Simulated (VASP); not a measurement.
Write the native input for VASP 6.6.1 that does the following.

| Item | Value |
| --- | --- |
| Task | relaxation of the atoms |
| Functional | PBEsol |
| Dispersion | D3(BJ) |
| Potentials or basis | VASP PAW PBE potentials, release 64 (O, Cu, Ag) |
| Cutoff | 520 eV |
| k mesh | 7 × 7 × 1 |
| Occupations | fermi-dirac, width 0.05 eV |
| Spin | no spin polarisation |
| Dipole correction | yes |
| Atoms held fixed (from 0) | [0, 4, 1] |
| Further INCAR settings | ALGO = Normal; EDIFF = 1e-06; IBRION = 2; EDIFFG = -0.02; NSW = 40 |

The structure of Cu2AgO4 lies in POSCAR:

```
Cu2AgO4
1.0
    3.0391009506      0.0000000000      0.0000000000
   -1.5195504753      2.6319386279      0.0000000000
    0.0000000000      0.0000000000     23.2589217760
O Cu Ag
4 2 1
Selective dynamics
Direct
    0.0000000000      0.0000000000      0.3224569080  F F F
    0.6666666667      0.3333333333      0.4111218855  F F F
    0.6666666666      0.3333333333      0.5888781145  T T T
    0.3333333333      0.6666666667      0.6775430920  T T T
    0.3333333333      0.6666666667      0.3667893968  F F F
    0.0000000000      0.0000000000      0.6332106032  T T T
    0.6666666667      0.3333333333      0.5000000000  T T T
```

These files were run (other wordings do the same):

INCAR

```
PREC = Accurate ; ENCUT = 520
EDIFF = 1E-6 ; ISMEAR = -1
SIGMA = 0.05 ; LREAL = False
LASPH = True ; NELM = 60
ALGO = Normal ; ISIF = 2
LWAVE = False ; LCHARG = False
LDIPOL = True ; IDIPOL = 3
DIPOL = 0.5 0.5 0.500 ; GGA = PS
IVDW = 12 ; IBRION = 2
NSW = 40 ; EDIFFG = -0.02
```

KPOINTS

```
regular mesh
0
Gamma
  7 7 1
```

Potentials or basis: VASP PAW PBE potentials, release 64 (O, Cu, Ag).

Command:

```sh
$ cat potpaw_PBE.64/O/POTCAR potpaw_PBE.64/Cu/POTCAR potpaw_PBE.64/Ag/POTCAR > POTCAR
$ mpirun -np 1 vasp_std > vasp.out
```

It gave:

The energy gained by relaxing is 37.6 meV/atom, the ionic steps are 18 and the band gap on the k mesh is none (metal or under the smearing width). The dispersion energy per atom is -0.154 eV.

Caveat: an odd number of electrons without spin polarisation forces a metal; a magnetic or distorted state may lie lower; the run has no spin polarisation; semilocal functionals often make such compounds metallic where correlation or magnetic order opens a gap, which also shifts bond lengths.

Run time: 17 min on 1 thread of Intel(R) Xeon(R) Platinum 8259CL CPU @ 2.50GHz (Skylake/Cascade Lake), with other jobs on the host, peak memory 0.36 GiB.
